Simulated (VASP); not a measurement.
# NaMgF3 (Pm-3m) in VASP: single point with r2SCAN

Aim: the single point of NaMgF3 with r2SCAN.

Everything below comes from runs of VASP 6.6.1. Logs are shortened: lines on timing, memory, paths and dates and some standing lists are left out, and cuts for length are marked.

## 1. The cell of the first run

Symmetry: Pm-3m, No. 221, cubic system. Conventional cell: a = 3.876 Å, b = 3.876 Å, c = 3.876 Å, α = 90.00°, β = 90.00°, γ = 90.00°. Within 3.6 Å of Na (site symmetry m-3m) lie 12 F at 2.74 Å and 8 Mg at 3.36 Å. Within 2.6 Å of Mg (site symmetry m-3m) lie 6 F at 1.94 Å. Within 2.6 Å of F (site symmetry 4/mmm) lie 2 Mg at 1.94 Å.

## 2. Single point, r2SCAN

POSCAR

```
NaMgF3
1.0
    3.8760000000      0.0000000000      0.0000000000
    0.0000000000      3.8760000000      0.0000000000
    0.0000000000      0.0000000000      3.8760000000
Na Mg F
1 1 3
Direct
    0.0000000000      0.0000000000      0.0000000000
    0.5000000000      0.5000000000      0.5000000000
    0.5000000000      0.5000000000      0.0000000000
    0.0000000000      0.5000000000      0.5000000000
    0.5000000000      0.0000000000      0.5000000000
```

INCAR.step1

```
PREC     = Accurate       # precision mode
ENCUT    = 520            # plane-wave cutoff, eV
ISMEAR   = 0              # smearing method
SIGMA    = 0.05           # smearing width, eV
LREAL    = False          # projectors in reciprocal space
LASPH    = True           # aspherical terms in the spheres
NELM     = 80             # most SCF steps
NBANDS   = 23             # bands
GGA      = PE             # functional
ALGO     = Normal         # electronic algorithm
EDIFF    = 1E-4           # SCF threshold, eV
LWAVE    = True           # write WAVECAR
LCHARG   = False          # write CHGCAR
```

INCAR.step2

```
PREC     = Accurate       # precision mode
ENCUT    = 520            # plane-wave cutoff, eV
EDIFF    = 1E-6           # SCF threshold, eV
ISMEAR   = 0              # smearing method
SIGMA    = 0.05           # smearing width, eV
LREAL    = False          # projectors in reciprocal space
LASPH    = True           # aspherical terms in the spheres
NELM     = 80             # most SCF steps
ALGO     = Normal         # electronic algorithm
ISIF     = 2              # what is computed and relaxed
LWAVE    = False          # write WAVECAR
LCHARG   = True           # write CHGCAR
METAGGA  = R2SCAN         # meta-GGA
LMIXTAU  = True         
LELF     = True           # ELF
LVHAR    = True         
NBANDS   = 23             # bands
ISTART   = 1
```

KPOINTS

```
regular mesh
0
Gamma
  8 8 8
```

Potentials or basis: VASP PAW PBE potentials, release 64 (Na_pv, Mg, F).

Launch:

```console
$ cat potpaw_PBE.64/Na_pv/POTCAR potpaw_PBE.64/Mg/POTCAR potpaw_PBE.64/F/POTCAR > POTCAR
$ cp INCAR.step1 INCAR
$ mpirun -np 1 vasp_std > vasp.out
$ cp INCAR.step2 INCAR
$ mpirun -np 1 vasp_std > vasp.out
```

OUTCAR:

```text
PREC = Accurate
   ENCUT = 520
   EDIFF = 1E-6
   ISMEAR = 0
   LREAL = False
   LASPH = True
   NELM = 80
   ISIF = 2
   METAGGA = R2SCAN
   ISTART = 1

 ion  position               nearest neighbor table
   1  0.000  0.000  0.000-
   2  0.500  0.500  0.500-   3 1.94   4 1.94   5 1.94   3 1.94   5 1.94   4 1.94
   3  0.500  0.500  0.000-   2 1.94   2 1.94
   4  0.000  0.500  0.500-   2 1.94   2 1.94
   5  0.500  0.000  0.500-   2 1.94   2 1.94

  LATTYP: Found a simple cubic cell.
 ALAT       =     3.8760000000

  Lattice vectors:

 A1 = (   3.8760000000,   0.0000000000,   0.0000000000)
 A2 = (   0.0000000000,   3.8760000000,   0.0000000000)
 A3 = (   0.0000000000,   0.0000000000,   3.8760000000)

Analysis of symmetry for initial positions (statically):
=====================================================================
 Subroutine PRICEL returns:
 Original cell was already a primitive cell.

 Routine SETGRP: Setting up the symmetry group for a
 simple cubic supercell.

 Subroutine GETGRP returns: Found 48 space group operations
 (whereof 48 operations were pure point group operations)
 out of a pool of 48 trial point group operations.

The static configuration has the point symmetry O_h .

Analysis of symmetry for dynamics (positions and initial velocities):
=====================================================================
 Subroutine PRICEL returns:
 Original cell was already a primitive cell.

 Routine SETGRP: Setting up the symmetry group for a
 simple cubic supercell.

 Subroutine GETGRP returns: Found 48 space group operations
 (whereof 48 operations were pure point group operations)
 out of a pool of 48 trial point group operations.

The dynamic configuration has the point symmetry O_h .

 Subroutine INISYM returns: Found 48 space group operations
 (whereof 48 operations are pure point group operations),
 and found     1 'primitive' translations

----------------------------------------------------------------------------------------

                                     Primitive cell

  volume of cell :      58.2306

  direct lattice vectors                    reciprocal lattice vectors
     3.876000000  0.000000000  0.000000000     0.257997936  0.000000000  0.000000000
     0.000000000  3.876000000  0.000000000     0.000000000  0.257997936  0.000000000
[... 86 lines left out ...]
   LNONCOLLINEAR =      F non collinear calculations
   LSORBIT =      F    spin-orbit coupling
   LASPH  =      T    aspherical Exc in radial PAW
   ENCUT  =  520.0 eV  38.22 Ry    6.18 a.u.   7.21  7.21  7.21*2*pi/ulx,y,z
   NELM   =     80;   NELMIN=  2; NELMDL=  0     # of ELM steps
   EDIFF  = 0.1E-05   stopping-criterion for ELM
   LREAL  =      F    real-space projection
   EDIFFG = 0.1E-04   stopping-criterion for IOM
   NSW    =      0    number of steps for IOM
   IBRION =     -1    ionic relax: 0-MD 1-quasi-New 2-CG
   NFREE  =      0    steps in history (QN), initial steepest desc. (CG)
   ISIF   =      2    stress and relaxation
   ISYM   =      2    0-nonsym 1-usesym 2-fastsym
   POTIM  = 0.5000    time-step for ionic-motion
   TEBEG  =    0.0;   TEEND  =   0.0 temperature during run
   PSTRESS=    0.0 pullay stress
   NELECT =      30.0000    total number of electrons
   NUPDOWN=      -1.0000    fix difference up-down
   EMIN   =  10.00;   EMAX   =-10.00  energy-range for DOS
   EFERMI =   0.00;   METHOD = LEGACY
   ISMEAR =     0;   SIGMA  =   0.05  broadening in eV -4-tet -1-fermi 0-gaus
   EFERMI_NEDOS =   21; number of points for ismear=-14 and -15
   IALGO  =     38    algorithm
   IMIX   =      4    mixing-type and parameters
     AMIX     =   0.40;   BMIX     =  1.00
     AMIX_MAG =   1.60;   BMIX_MAG =  1.00
  volume/ion in A,a.u.               =      11.65        78.59
  Fermi-wavevector in a.u.,A,eV,Ry     =   1.312396  2.480068 23.434438  1.722383
  Thomas-Fermi vector in A             =   2.442791
   LORBIT       =      0    0 simple, 1 ext, 2 COOP (PROOUT), +10 PAW based schemes
   METAGGA = R2SCAN    functional components
   LHFCALC =     F    Hartree Fock is set to
   AEXX    =    0.0000 exact exchange contribution
   IVDW    =     0    specifies the selected vdW correction
   LEPSILON=     F    determine dielectric tensor
   LRPA    =     F    only Hartree local field effects (RPA)
 non-spin polarized calculation
 Gauss-broadening in eV      SIGMA  =   0.05
  energy-cutoff  :      520.00
  volume of cell :       58.23
 maximum number of plane-waves:      1596
 NGX is ok and might be reduce to    30
   NGX = 15   NGY = 15   NGZ = 15

 number of electron      30.0000040 magnetization

 Free energy of the ion-electron system (eV)
  ---------------------------------------------------
  ext. energy  EPLUGINS =         0.00000000
  ---------------------------------------------------
  free energy    TOTEN  =       -34.41752315 eV

  energy without entropy =      -34.41752315  energy(sigma->0) =      -34.41752315

 E-fermi :  -1.7600     XC(G=0):  -9.9551

 val. band max:       -1.9776076223   @ k =   0.5000   0.5000   0.5000
 cond. band min:       5.1436028830   @ k =   0.0000   0.0000   0.0000
 fundamental gap:      7.1212105053
 Fermi energy:        -1.7600007247

 k-point     1 :       0.0000    0.0000    0.0000
  band No.  band energies     occupation
      1     -23.5530      2.00000
      2     -22.7197      2.00000
      3     -22.7197      2.00000
      4     -22.6890      2.00000
      5     -22.6890      2.00000
      6     -22.6890      2.00000
[... 613 lines left out ...]
     22      16.0592      0.00000
     23      16.6642      0.00000

 [... further k-points ...]
[... 5 lines left out ...]
  --------------------------------------------------------------------------------------
  -------------------------------------------------------------------------------------
  Total       -0.0255963     -0.0255963     -0.0255963      0.0000000      0.0000000      0.0000000
  in kB       -0.7042663     -0.7042663     -0.7042663      0.0000000      0.0000000      0.0000000
  external PRESSURE =      -0.7042663 kB  Pullay stress =       0.0000000 kB

 VOLUME and BASIS-vectors are now :
 -----------------------------------------------------------------------------
  energy-cutoff  :      520.00
  volume of cell :       58.23
      direct lattice vectors                 reciprocal lattice vectors
     3.876000000  0.000000000  0.000000000     0.257997936  0.000000000  0.000000000
     0.000000000  3.876000000  0.000000000     0.000000000  0.257997936  0.000000000
     0.000000000  0.000000000  3.876000000     0.000000000  0.000000000  0.257997936

 POSITION                                       TOTAL-FORCE (eV/Angst)
 -----------------------------------------------------------------------------------
      0.00000      0.00000      0.00000         0.000000      0.000000      0.000000
      1.93800      1.93800      1.93800         0.000000      0.000000      0.000000
      1.93800      1.93800      0.00000         0.000000      0.000000      0.000000
      0.00000      1.93800      1.93800         0.000000      0.000000      0.000000
      1.93800      0.00000      1.93800         0.000000      0.000000      0.000000
 -----------------------------------------------------------------------------------
    total drift:                                0.000000      0.000000     -0.000000

  FREE ENERGIE OF THE ION-ELECTRON SYSTEM (eV)
  ---------------------------------------------------
  free  energy   TOTEN  =       -34.4175231484 eV

  energy  without entropy=      -34.4175231484  energy(sigma->0) =      -34.41752315
```

Wall time 2.4 min (1 thread of Intel Xeon 6975P-C, shared host); peak memory 0.2 GiB.

What came out:

| Item | Value |
| --- | --- |
| Free energy | -34.4175 eV |
| Pressure | -0.1 GPa |
| Band gap on the k mesh | 7.12 eV, indirect (least direct gap 7.58 eV) |

Levels at points of the mesh, in eV from the valence-band top:
```csv
k point,band 11,band 12,band 13,band 14,band 15,band 16,band 17,band 18,band 19,band 20
"(0.00, 0.00, 0.00)",-0.71,-0.71,-0.46,-0.46,-0.46,7.12,14.47,14.47,15.27,17.17
"(0.50, 0.00, 0.00)",-1.12,-1.12,-0.92,-0.55,-0.55,10.19,10.61,16.09,16.40,16.40
"(0.50, 0.50, 0.00)",-1.29,-1.22,-1.11,-1.11,-0.01,11.94,12.44,12.44,14.74,16.76
"(0.50, 0.50, 0.50)",-1.21,-1.21,0.00,0.00,0.00,11.72,14.27,14.27,14.27,14.58
```

Caveat: the PAW data sets were made with another functional, which shifts forces and pressure a little. A k mesh can miss the band edges.
